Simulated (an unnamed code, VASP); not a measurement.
## AlRu in two plane-wave programs

Wanted: the spread between two codes on one cell, functional and k mesh. The cell is taken from a series of runs on this material, whose earlier steps may have relaxed, scaled, displaced or heated it; both programs get it as it stands.

Program: the unnamed code. Level of theory: plane waves, with VASP 6.6.1 beside it; PBEsol. Results are calculated unless marked as measured.

### 1. Set-up

It takes space group R-3m (No. 166, trigonal). The conventional cell has a = 4.377 Å, b = 4.377 Å, c = 5.046 Å, α = 90.00°, β = 90.00°, γ = 120.00°. Nearest to Al lie 8 Ru at 2.52 to 2.66 Å. Nearest to Ru lie 8 Al at 2.52 to 2.66 Å. Farther neighbours are not listed.

Structure file:

```xyz
2
Lattice="3.0346 -0.0605 -0.0605 -0.0605 3.0346 -0.0605 -0.0605 -0.0605 3.0346" Properties=species:S:1:pos:R:3 pbc="T T T"
Al    0.0000    0.0000    0.0000
Ru    1.4568    1.4568    1.4568
```

### 2. VASP: zone-centre phonons, PBEsol

Second derivatives magnify differences that forces hide, and they need a tight electronic threshold.

Lines of VASP's logs that name or quote its potential files are left out.

Input file INCAR:

```
SYSTEM = AlRu
PREC = Accurate
ENCUT = 500
EDIFF = 1E-08
NELM = 120
ISMEAR = 1
SIGMA = 0.2
LREAL = .FALSE.
ALGO = Normal
GGA = PS
NBANDS = 14
LASPH = .TRUE.
LORBIT = 11
LWAVE = .FALSE.
LCHARG = .FALSE.
ISIF = 2
IBRION = 8
GGA_COMPAT = .FALSE.
KPAR = 2
```

Input file POSCAR:

```
AlRu
1.0
    3.0345551769     -0.0604915287     -0.0604915287
   -0.0604915287      3.0345551769     -0.0604915287
   -0.0604915287     -0.0604915287      3.0345551769
Al Ru
1 1
Direct
    0.0000000000      0.0000000000      0.0000000000
    0.5000000000      0.5000000000      0.5000000000
```

Input file KPOINTS:

```
Automatic mesh
0
Gamma
16 16 16
0 0 0
```

The projector-augmented-wave data sets are Al and Ru_pv (PBE family, release 64).

Started as:

```sh
$ mpirun -np 2 vasp_std
```

Numbers of over 12 decimals in the logs are rounded to 6 here.

The log of the run:

```text
[banner, memory and clock lines left out]
running    2 mpi-ranks, on    1 nodes
 distrk:  each k-point on    1 cores,    2 groups
 distr:  one band on    1 cores,    1 groups

 POSCAR found type information on POSCAR AlRu
 POSCAR found :  2 types and       2 ions
|                                                                             |
|               ----> ADVICE to this user running VASP <----                  |
|                                                                             |
|     You enforced a specific xc type in the INCAR file but a different       |
|     [... a line on the potential file left out ...]
|     I HOPE YOU KNOW WHAT YOU ARE DOING!                                     |
|                                                                             |

 LDA part: xc-table for (Slater+PW92), standard interpolation
 POSCAR, INCAR and KPOINTS ok, starting setup
 FFT: planning ... GRIDC
 FFT: planning ... GRID_SOFT
 FFT: planning ... GRID
 WAVECAR not read
 entering main loop
       N       E                     dE             d eps       ncg     rms          rms(c)
DAV:   1     0.109469726781E+03    0.10947E+03   -0.92007E+03 12034   0.109E+03
DAV:   2    -0.143398555639E+02   -0.12381E+03   -0.11831E+03 12858   0.310E+02
DAV:   3    -0.161686697122E+02   -0.18288E+01   -0.18172E+01 14490   0.400E+01
DAV:   4    -0.161840441036E+02   -0.15374E-01   -0.15371E-01 14614   0.368E+00
DAV:   5    -0.161843251774E+02   -0.28107E-03   -0.28106E-03 15148   0.430E-01    0.121E+01
DAV:   6    -0.155288389205E+02    0.65549E+00   -0.31608E+00 11982   0.200E+01    0.243E+00
DAV:   7    -0.154305249903E+02    0.98314E-01   -0.28907E-01 12156   0.629E+00    0.191E+00
DAV:   8    -0.154107697140E+02    0.19755E-01   -0.23789E-02 14778   0.130E+00    0.211E-01
DAV:   9    -0.154104794578E+02    0.29026E-03   -0.76856E-04 14638   0.195E-01    0.133E-01
DAV:  10    -0.154104625132E+02    0.16945E-04   -0.49711E-05 14954   0.837E-02    0.116E-02
DAV:  11    -0.154104606165E+02    0.18966E-05   -0.54132E-06 15020   0.281E-02    0.808E-03
DAV:  12    -0.154104603776E+02    0.23892E-06   -0.28976E-07 14892   0.577E-03    0.132E-03
DAV:  13    -0.154104602546E+02    0.12298E-06   -0.10806E-08 11470   0.119E-03    0.135E-04
DAV:  14    -0.154104602380E+02    0.16666E-07   -0.83870E-10 10554   0.312E-04    0.472E-05
DAV:  15    -0.154104602374E+02    0.56116E-09   -0.14546E-10  9174   0.111E-04
   1 F= -.15410460E+02 E0= -.15410089E+02  d E =-.111358E-02
 Linear response reoptimize wavefunctions to high precision
DAV:   1    -0.154104602375E+02   -0.56161E-10   -0.46466E-11 10728   0.583E-05
 Linear response DOF=           2
 Linear response progress:
  Degree of freedom:   1/  2
       N       E                     dE             d eps       ncg     rms          rms(c)
RMM:   1    -0.647158459039E-02   -0.64716E-02    0.35139E-03 58945   0.104E+00
RMM:   2    -0.599407717244E-02    0.47751E-03   -0.41724E-04 46530   0.145E-01    0.587E-02
RMM:   3    -0.594994530505E-02    0.44132E-04   -0.15501E-04 45131   0.758E-02    0.282E-02
RMM:   4    -0.601436084161E-02   -0.64416E-04   -0.76815E-05 48408   0.506E-02    0.725E-03
RMM:   5    -0.601725693290E-02   -0.28961E-05   -0.26303E-06 46839   0.149E-02    0.184E-03
RMM:   6    -0.601973758376E-02   -0.24807E-05   -0.21126E-07 52924   0.395E-03    0.929E-04
RMM:   7    -0.601847938150E-02    0.12582E-05   -0.23634E-08 50516   0.116E-03    0.146E-04
RMM:   8    -0.601877300513E-02   -0.29362E-06   -0.39825E-09 54370   0.345E-04    0.913E-05
RMM:   9    -0.601887529699E-02   -0.10229E-06   -0.10527E-09 56353   0.120E-04    0.488E-05
RMM:  10    -0.601889777958E-02   -0.22483E-07   -0.85937E-10 58051   0.491E-05    0.486E-06
RMM:  11    -0.601890924822E-02   -0.11469E-07   -0.11707E-10 56658   0.334E-05    0.256E-06
RMM:  12    -0.601890952469E-02   -0.27647E-09   -0.18422E-09 61604   0.248E-05    0.114E-06
 first order change of Fermi-energy  -0.18189E-03
 force on displaced ion       1 direction 1 :  -6.593  -1.402  -1.402
 Linear response progress:
  Degree of freedom:   2/  2
       N       E                     dE             d eps       ncg     rms          rms(c)
RMM:   1    -0.543922985930E+00   -0.54392E+00    0.37853E+00 31524   0.647E+01
RMM:   2    -0.653050100469E+00   -0.10913E+00   -0.12443E-01 45526   0.315E+00    0.158E-01
RMM:   3    -0.653227741583E+00   -0.17764E-03   -0.20273E-03 55146   0.356E-01    0.902E-02
RMM:   4    -0.652572404010E+00    0.65534E-03   -0.25563E-04 55991   0.150E-01    0.213E-02
RMM:   5    -0.652503772350E+00    0.68632E-04   -0.23995E-05 59913   0.399E-02    0.105E-02
RMM:   6    -0.652437152168E+00    0.66620E-04   -0.29632E-06 60491   0.130E-02    0.106E-03
RMM:   7    -0.652437473538E+00   -0.32137E-06   -0.78655E-07 63223   0.300E-03    0.517E-04
RMM:   8    -0.652436834423E+00    0.63912E-06   -0.50416E-07 63908   0.124E-03    0.156E-04
RMM:   9    -0.652437711316E+00   -0.87689E-06   -0.42491E-07 64507   0.634E-04    0.939E-05
RMM:  10    -0.652438918306E+00   -0.12070E-05   -0.24666E-07 64493   0.433E-04    0.152E-05
RMM:  11    -0.652438991822E+00   -0.73516E-07   -0.19283E-07 69371   0.296E-04    0.769E-06
RMM:  12    -0.652438971169E+00    0.20653E-07   -0.10952E-07 67290   0.232E-04    0.227E-06
RMM:  13    -0.652438936014E+00    0.35155E-07   -0.90908E-08 67453   0.199E-04    0.163E-06
RMM:  14    -0.652438942850E+00   -0.68357E-08   -0.72046E-08 68683   0.180E-04    0.984E-07
 first order change of Fermi-energy  -0.52168E-03
 force on displaced ion       2 direction 1 :  -6.604  -1.403  -1.403
 Linear response finished
```

From OUTCAR (step 2):

```text
ion  position               nearest neighbor table
   1  0.000  0.000  0.000-   2 2.52   2 2.52   2 2.66   2 2.66   2 2.66   2 2.66   2 2.66   2 2.66

  LATTYP: Found a trigonal (rhomboedric) cell.
 ALAT       =     3.0357607896
 COS(alpha) =    -0.0394397469

 Subroutine GETGRP returns: Found 12 space group operations
 (whereof 12 operations were pure point group operations)

The static configuration has the point symmetry D_3d.

 Found    417 irreducible k-points:

   k-points           NKPTS =    417   k-points in BZ     NKDIM =    417   number of bands    NBANDS=     14

   dimension x,y,z NGX =    24 NGY =   24 NGZ =   24
   dimension x,y,z NGXF=    48 NGYF=   48 NGZF=   48

   ENCUT  =  500.0 eV  36.75 Ry    6.06 a.u.   5.53  5.53  5.53*2*pi/ulx,y,z

   NELECT =      17.0000    total number of electrons

 k-points in reciprocal lattice and weights: Automatic mesh
   0.00000000  0.00000000  0.00000000       0.000
   0.06250000  0.00000000 -0.00000000       0.001
   0.12500000  0.00000000 -0.00000000       0.001
   0.18750000 -0.00000000 -0.00000000       0.001
   0.25000000  0.00000000 -0.00000000       0.001
   0.31250000  0.00000000  0.00000000       0.001
   0.37500000 -0.00000000 -0.00000000       0.001
   0.43750000  0.00000000  0.00000000       0.001
   0.50000000  0.00000000 -0.00000000       0.001
[...]
-0.43750000  0.50000000  0.43750000       0.001
   0.50000000  0.50000000  0.50000000       0.000

 average (electrostatic) potential at core
       1 -68.9768       2 -68.5997

  Total       -1.7932216     -1.7932216     -1.7932216      0.9049570      0.9049570      0.9049570
  in kB     -102.9400469   -102.9400469   -102.9400469     51.9491356     51.9491356     51.9491356
  external PRESSURE =    -102.9400469 kB  Pullay stress =       0.0000000 kB

  energy-cutoff  :      500.00
  volume of cell :       27.91
      direct lattice vectors                 reciprocal lattice vectors
     3.034555177 -0.060491529 -0.060491529     0.329805033  0.006708132  0.006708132
    -0.060491529  3.034555177 -0.060491529     0.006708132  0.329805033  0.006708132
    -0.060491529 -0.060491529  3.034555177     0.006708132  0.006708132  0.329805033

 POSITION                                       TOTAL-FORCE (eV/Angst)
 -----------------------------------------------------------------------------------
      0.00000      0.00000      0.00000         0.000000      0.000000     -0.000000
      1.45679      1.45679      1.45679        -0.000000     -0.000000      0.000000
 -----------------------------------------------------------------------------------
    total drift:                                0.000000     -0.000000     -0.000000

 Eigenvectors and eigenvalues of the dynamical matrix
 ----------------------------------------------------

   1 f  =   10.385749 THz    65.255583 2PiTHz  346.431286 cm-1    42.951986 meV
             X         Y         Z           dx          dy          dz
      0.000000  0.000000  0.000000     0.512853    0.512853    0.512853
      1.456786  1.456786  1.456786    -0.265170   -0.265170   -0.265170

   2 f  =    7.719998 THz    48.506178 2PiTHz  257.511416 cm-1    31.927332 meV
             X         Y         Z           dx          dy          dz
      0.000000  0.000000  0.000000     0.628082   -0.628082   -0.000000
      1.456786  1.456786  1.456786    -0.324828    0.324828    0.000000

   3 f  =    7.719998 THz    48.506178 2PiTHz  257.511416 cm-1    31.927332 meV
             X         Y         Z           dx          dy          dz
      0.000000  0.000000  0.000000     0.362623    0.362623   -0.725247
      1.456786  1.456786  1.456786    -0.187539   -0.187539    0.375079

   4 f/i=    0.003037 THz     0.019084 2PiTHz    0.101314 cm-1     0.012561 meV
             X         Y         Z           dx          dy          dz
      0.000000  0.000000  0.000000    -0.156301   -0.217130    0.373431
      1.456786  1.456786  1.456786    -0.302221   -0.419839    0.722061

   5 f/i=    0.003037 THz     0.019084 2PiTHz    0.101314 cm-1     0.012561 meV
             X         Y         Z           dx          dy          dz
      0.000000  0.000000  0.000000    -0.340960    0.305841    0.035119
      1.456786  1.456786  1.456786    -0.659276    0.591369    0.067907

   6 f/i=    0.003065 THz     0.019260 2PiTHz    0.102249 cm-1     0.012677 meV
             X         Y         Z           dx          dy          dz
      0.000000  0.000000  0.000000    -0.265170   -0.265170   -0.265170
      1.456786  1.456786  1.456786    -0.512853   -0.512853   -0.512853

 ELASTIC MODULI CONTR FROM IONIC RELAXATION (kBar)
 Direction    XX          YY          ZZ          XY          YZ          ZX
 --------------------------------------------------------------------------------
 XX           0.0000      0.0000      0.0000      0.0000      0.0000      0.0000
 YY           0.0000      0.0000      0.0000      0.0000      0.0000      0.0000
 ZZ           0.0000      0.0000      0.0000      0.0000      0.0000      0.0000
 XY           0.0000      0.0000      0.0000      0.0000      0.0000      0.0000
 YZ           0.0000      0.0000      0.0000      0.0000      0.0000      0.0000
 ZX           0.0000      0.0000      0.0000      0.0000      0.0000      0.0000
 --------------------------------------------------------------------------------
```

This run has no spin polarisation. Its electron count is odd, so without a moment it is a metal by construction.

### 3. The unnamed code: zone-centre phonons, PBEsol

The unnamed code runs on its PAW soft_1 files.

The same cell, functional, mesh and smearing now go to the unnamed code, which takes its cutoff from its data sets.

Input file input.yaml:

```yaml
crystal:
  lattice:
    - [3.0345551769, -0.0604915287, -0.0604915287]
    - [-0.0604915287, 3.0345551769, -0.0604915287]
    - [-0.0604915287, -0.0604915287, 3.0345551769]
  atoms:
    - { symbol: Al, position: [0.0, 0.0, 0.0] }
    - { symbol: Ru, position: [0.5, 0.5, 0.5] }
kpoints:
  mp_grid: { grid: [16, 16, 16] }
hamiltonian:
  xc: pbesol
  pseudopotentials: { kind: paw, paw: { folder: soft_1 }, xc_functional: pbe }
scf:
  occupations: { method: methfessel_paxton, width: 0.2 }
output:
  eigenvalues: true
phonons:
  method: dfpt
```

Started as:

```sh
$ dft run input.yaml --threads 4 --pin off --max-ram 10240MiB --backend cpu --events-out ev --progress --plain --runs-dir out
```

The log of the run:

```text
Engine: dft, aarch64-unknown-linux-gnu
Pseudopotentials: kind: paw
Pseudopotential: Al, paw, valence charge 3, recommended cutoff 420 eV (normal), soft_1/Al.paw
Pseudopotential: Ru, paw, valence charge 16, recommended cutoff 420 eV (normal), soft_1/Ru.paw
Functional definition: PBEsol
  exchange = pbesol_x
  correlation = pbesol_c
Crystal: 2 atoms, lattice volume = 27.910 Å³
Basis set: ecut = 420 eV, 539 PW (Γ), exchange–correlation on 48×48×48 points (8 copies of the dense FFT grid, shifted against one another)
Bands: 14, of which v1, the nominal top of the filled ones, is band 10 counted from 1 (9 counted from 0)
Symmetry: 12 space group operations
k-points: 1098 of 4096 (irreducible under 2 space group operations, time reversal used)
Non-local potential: Al, projectors of the file, l = 0: 2, l = 1: 2, l = 2: 1
Non-local potential: Ru, projectors of the file, l = 0: 3, l = 1: 2, l = 2: 2, l = 3: 1
PAW form: soft (Blöchl's): semilocal exchange-correlation on the pseudo side does not see the compensation charge
PAW frozen core: Al, regenerated for the run's functional, and the local potential with it (the file was generated under x = pbe(κ = 0.804, μ = 0.219515), c = pbe(β = 0.066725))
PAW frozen core: Ru, regenerated for the run's functional, and the local potential with it (the file was generated under x = pbe(κ = 0.804, μ = 0.219515), c = pbe(β = 0.066725))
PAW one-centre angular grid: Al, 110 points (default); XC on 64 Gauss nodes
PAW one-centre angular grid: Ru, 590 points (default); XC on 64 Gauss nodes
Initial density: superposition of atomic densities (chi_scale 0.1, normalization cell, long waves kept (reshape's long-wave potential 0.00 eV rms))
Initial wavefunctions: pseudopotential atomic-orbital guess
Functional: x = pbesol(κ = 0.804, μ = 0.123457), c = pbesol(β = 0.046)
SCF iter   1: F=—  HF=-6343.257162 eV  |F-HF|=—  |Δ(HF+E_count)|=         —  Δρ=1.14e-1  dr2=4.38e0  ethr=3.10e-3  ⟨swp⟩=4.7  Hψ=72445  notcnv=0
preconditioner: auto → none  [metal: Δε(μ)=0.004 eV  Ē_g=8.433 eV  σ=0.200 eV  W_gap=0.02  n_scr=6 (ndim 8)  ℏωp=23.3 eV  f_vac=0.000  D(μ)=1.62/eV (n_scr^D=18)  sad-step TF]
SCF iter   2: F=—  HF=-6342.605329 eV  |F-HF|=—  |Δ(HF+E_count)|=   6.52e-1  S|Δr|=    0.00e0  Δρ=6.76e-2  dr2=1.62e0  ethr=3.10e-3  ⟨swp⟩=3.0  Hψ=36626  notcnv=0  defer=64
SCF iter   3: F=—  HF=-6342.241679 eV  |F-HF|=—  |Δ(HF+E_count)|=   3.64e-1  S|Δr|=    0.00e0  Δρ=3.93e-3  dr2=4.62e-3  ethr=3.10e-3  ⟨swp⟩=2.1  Hψ=25896  notcnv=0  defer=64
SCF iter   4: F=—  HF=-6342.240938 eV  |F-HF|=—  |Δ(HF+E_count)|=   7.41e-4  S|Δr|=    0.00e0  Δρ=5.48e-4  dr2=2.08e-5  ethr=2.43e-5  ⟨swp⟩=1.5  Hψ=25888  notcnv=0  defer=64
SCF iter   5: F=—  HF=-6342.240948 eV  |F-HF|=—  |Δ(HF+E_count)|=   9.73e-6  S|Δr|=    0.00e0  Δρ=1.88e-4  dr2=6.15e-6  ethr=1.10e-7  ⟨swp⟩=2.0  Hψ=25806  notcnv=0  defer=64
SCF iter   6: F=—  HF=-6342.240946 eV  |F-HF|=—  |Δ(HF+E_count)|=   1.72e-6  S|Δr|=    0.00e0  Δρ=2.46e-5  dr2=6.36e-8  ethr=3.23e-8  ⟨swp⟩=3.0  Hψ=26555  notcnv=0  defer=64
SCF iter   7: F=—  HF=-6342.240945 eV  |F-HF|=—  |Δ(HF+E_count)|=   1.07e-6  S|Δr|=    0.00e0  Δρ=5.68e-6  dr2=7.50e-9  ethr=3.35e-10  ⟨swp⟩=2.0  Hψ=24868  notcnv=0  defer=64
SCF iter   8: F=—  HF=-6342.240945 eV  |F-HF|=—  |Δ(HF+E_count)|=   2.13e-9  S|Δr|=    0.00e0  Δρ=8.16e-7  dr2=1.18e-10  ethr=3.95e-11  ⟨swp⟩=2.7  Hψ=23635  notcnv=0  defer=64
SCF iter   9: F=-6342.240945 eV  HF=-6342.240945 eV  |F-HF|=0.00e0  |Δ(HF+E_count)|=  4.46e-11  S|Δr|=    0.00e0  Δρ=8.97e-8  dr2=1.12e-12  ethr=1.00e-12  ⟨swp⟩=5.4  Hψ=59947  notcnv=0
SCF 1 converged in 9 iterations: F = -6342.240945 eV  dr2 = 1.12e-12
  greatest PAW one-centre occupation: 1.000 electrons in one spin orbital (limit 2), on the Ru atom at site 1 (counted from 0), in its partial waves of l = 0
DFPT response loops at Γ: preconditioner auto → Kerker (q_TF=auto, 2.559 Å⁻¹) (partly filled bands, converged f_vac=0.000); β = 1.00, the filter's whole step (`scf.mixing.beta` (0.50) is not read by the response loops under this deck's `scf.mixing.preconditioner`; to damp them name `kerker` or `kerker_dos`, under which they read `scf.mixing.beta`, and type it under 1.00, their step now; both keys bind the ground state too); Broyden in place of MSR1
SCF converged after 9 iterations
Stability not checked: this state was not tested for a lower state beside it, because cold or Methfessel-Paxton smearing, or corrected tetrahedra, fill the levels in a way that the test cannot read (fill_not_monotonic; see scf.lower_state_search)
Free energy (F): -6342.240945 eV
Harris-Foulkes:  -6342.240945 eV  (|F-HF|=0.00e0)
Internal energy: -6342.239838 eV  (E = F + TS)
E sigma→0 (E₀):  -6342.240668 eV
Entropy (-TS):   -0.001107 eV (-0.554 meV/atom)
Fermi energy:    15.098842 eV
Step filling:    the computed levels leave a gap of 0.0000 eV = 0.0 smearing widths at the electron count; against every level under it full and every level over it empty, smearing changes F+E_penalty+E_count by -0.536 meV and its σ→0 estimate by -0.259 meV
--- Per-component energies (eV) ---
  E_band       = -137.417002
  E_kinetic    = 485.787883
  E_local      = -1852.427551  (includes V_loc(G=0)·N_el)
  E_nonlocal   = 427.253980
  E_hartree    = 669.757108
  E_xc         = -207.243753
  E_vxc        = -244.823617  (∫ρ·V_xc dr)
  E_paw        = -3898.382474  (= ΣΔE_a)
  E_vpaw       = -292.722567  (= ΣTr[D̂ρ^β])
  E_aug_tail   = 0.000618  (compensation charges beyond the density's cutoff)
  E_ewald      = -1967.258083
  E_core_change = 0.272436  (= ΣΔE_core)
  E_smearing   = -0.001107  (= −TS)
  E_closure    = -0.000000  (closes the sum)
  Σ components = -6342.240945   (vs F -6342.240945, Δ=0.00e0)
--- Band table (eV; the first three rows and the last of 1098) ---
  k-point 0: bands = [... 6 lower, 11.7275, 15.0545, 15.3308, 15.3308, 20.9052, 21.0202, 21.0202, 25.8519]
  k-point 1: bands = [... 6 lower, 11.7522, 14.9899, 15.2460, 15.3124, 20.5979, 21.1076, 21.1571, 25.6942]
  k-point 2: bands = [... 6 lower, 11.8238, 14.7810, 15.0212, 15.3048, 19.7599, 21.5279, 21.5387, 25.2684]
  k-point 1097: bands = [... 6 lower, 10.8058, 16.5850, 16.5850, 17.3112, 18.7929, 18.7929, 19.9037, 23.0582]
--- Phonons (Γ-DFPT): 2 representative perturbations + reference, on 1098 of 4096 k-points (Σ response iterations 6) ---
  k mesh reduced under 2 symmetry operations, with k and −k counted as one. Each operation leaves every solved perturbation unchanged. A smaller set is not used because it would not reduce the number of displacements times k-points to solve
  ASR residual: 1.065e-4 → 0.000e0 eV/Å²; symmetrization residual: 2.147e-6 eV/Å²
  ASR residual per site (eV/Å²): 1.27e-5 1.06e-4
  Γ frequencies (cm⁻¹): 0.00 0.00 0.00 256.26 256.26 344.52
  non-analytic LO–TO correction: not included (Born effective charges unavailable; polar crystals: no LO–TO splitting at Γ)
```

Wall time 29 s (4 threads of Arm Neoverse V1, shared host); peak memory 1.3 GiB.

### 4. Comparison

Known differences besides the potentials themselves: the data sets hold 19 valence electrons in the unnamed code (on its PAW soft_1 files) and 17 in VASP; the cutoff is 420 eV in the unnamed code and 500 eV in VASP; the unnamed code makes its cores anew for this functional, VASP keeps those of its PBE data sets. Total energies have different zeros and are not compared.

Compared:

```
                  quantity  unnamed  VASP  difference
optical mode 1 to 2 (cm⁻¹)   256.3  257.5     -0.49 %
     optical mode 3 (cm⁻¹)   344.5  346.4     -0.55 %
```

Modes are paired by rising frequency, not by their patterns, so a pair may set unlike modes beside each other; they are those without the splitting of longitudinal modes.

### 5. Summary of results

```
r.m.s. difference of the optical zone-centre modes, each program's sorted by frequency (zone-centre phonons, PBEsol) : 1.5 cm⁻¹
difference in optical mode 3 (zone-centre phonons, PBEsol)                                                           : -0.6 %
```

**Reading.** The r.m.s. difference of the optical zone-centre modes, each program's sorted by frequency is 1.5 cm⁻¹ (zone-centre phonons, PBEsol). The data sets hold unlike numbers of valence electrons (19 in the unnamed code and 17 in VASP), so part of the differences may come from the potentials. Among the rows given in per cent, the largest difference of the zone-centre phonons, PBEsol pair is in optical mode 3, -0.6 %. How closely two codes agree says nothing of how well the functional describes the real material.

[Lines on the potential files, build, host, timing and source positions are cut from VASP's logs without a mark.]

[Logs are printed without paths, hosts, clocks, repeated set-up lines and the standing remarks that a program may print on its own settings, such as how far it seeks lower states.]

[Hosts, paths, dates, database ids (printed as entryN), source tags and the programs' standing remarks are cut or masked in the printed files.]

[VASP runs that did not converge can be left out without a line of their own.]
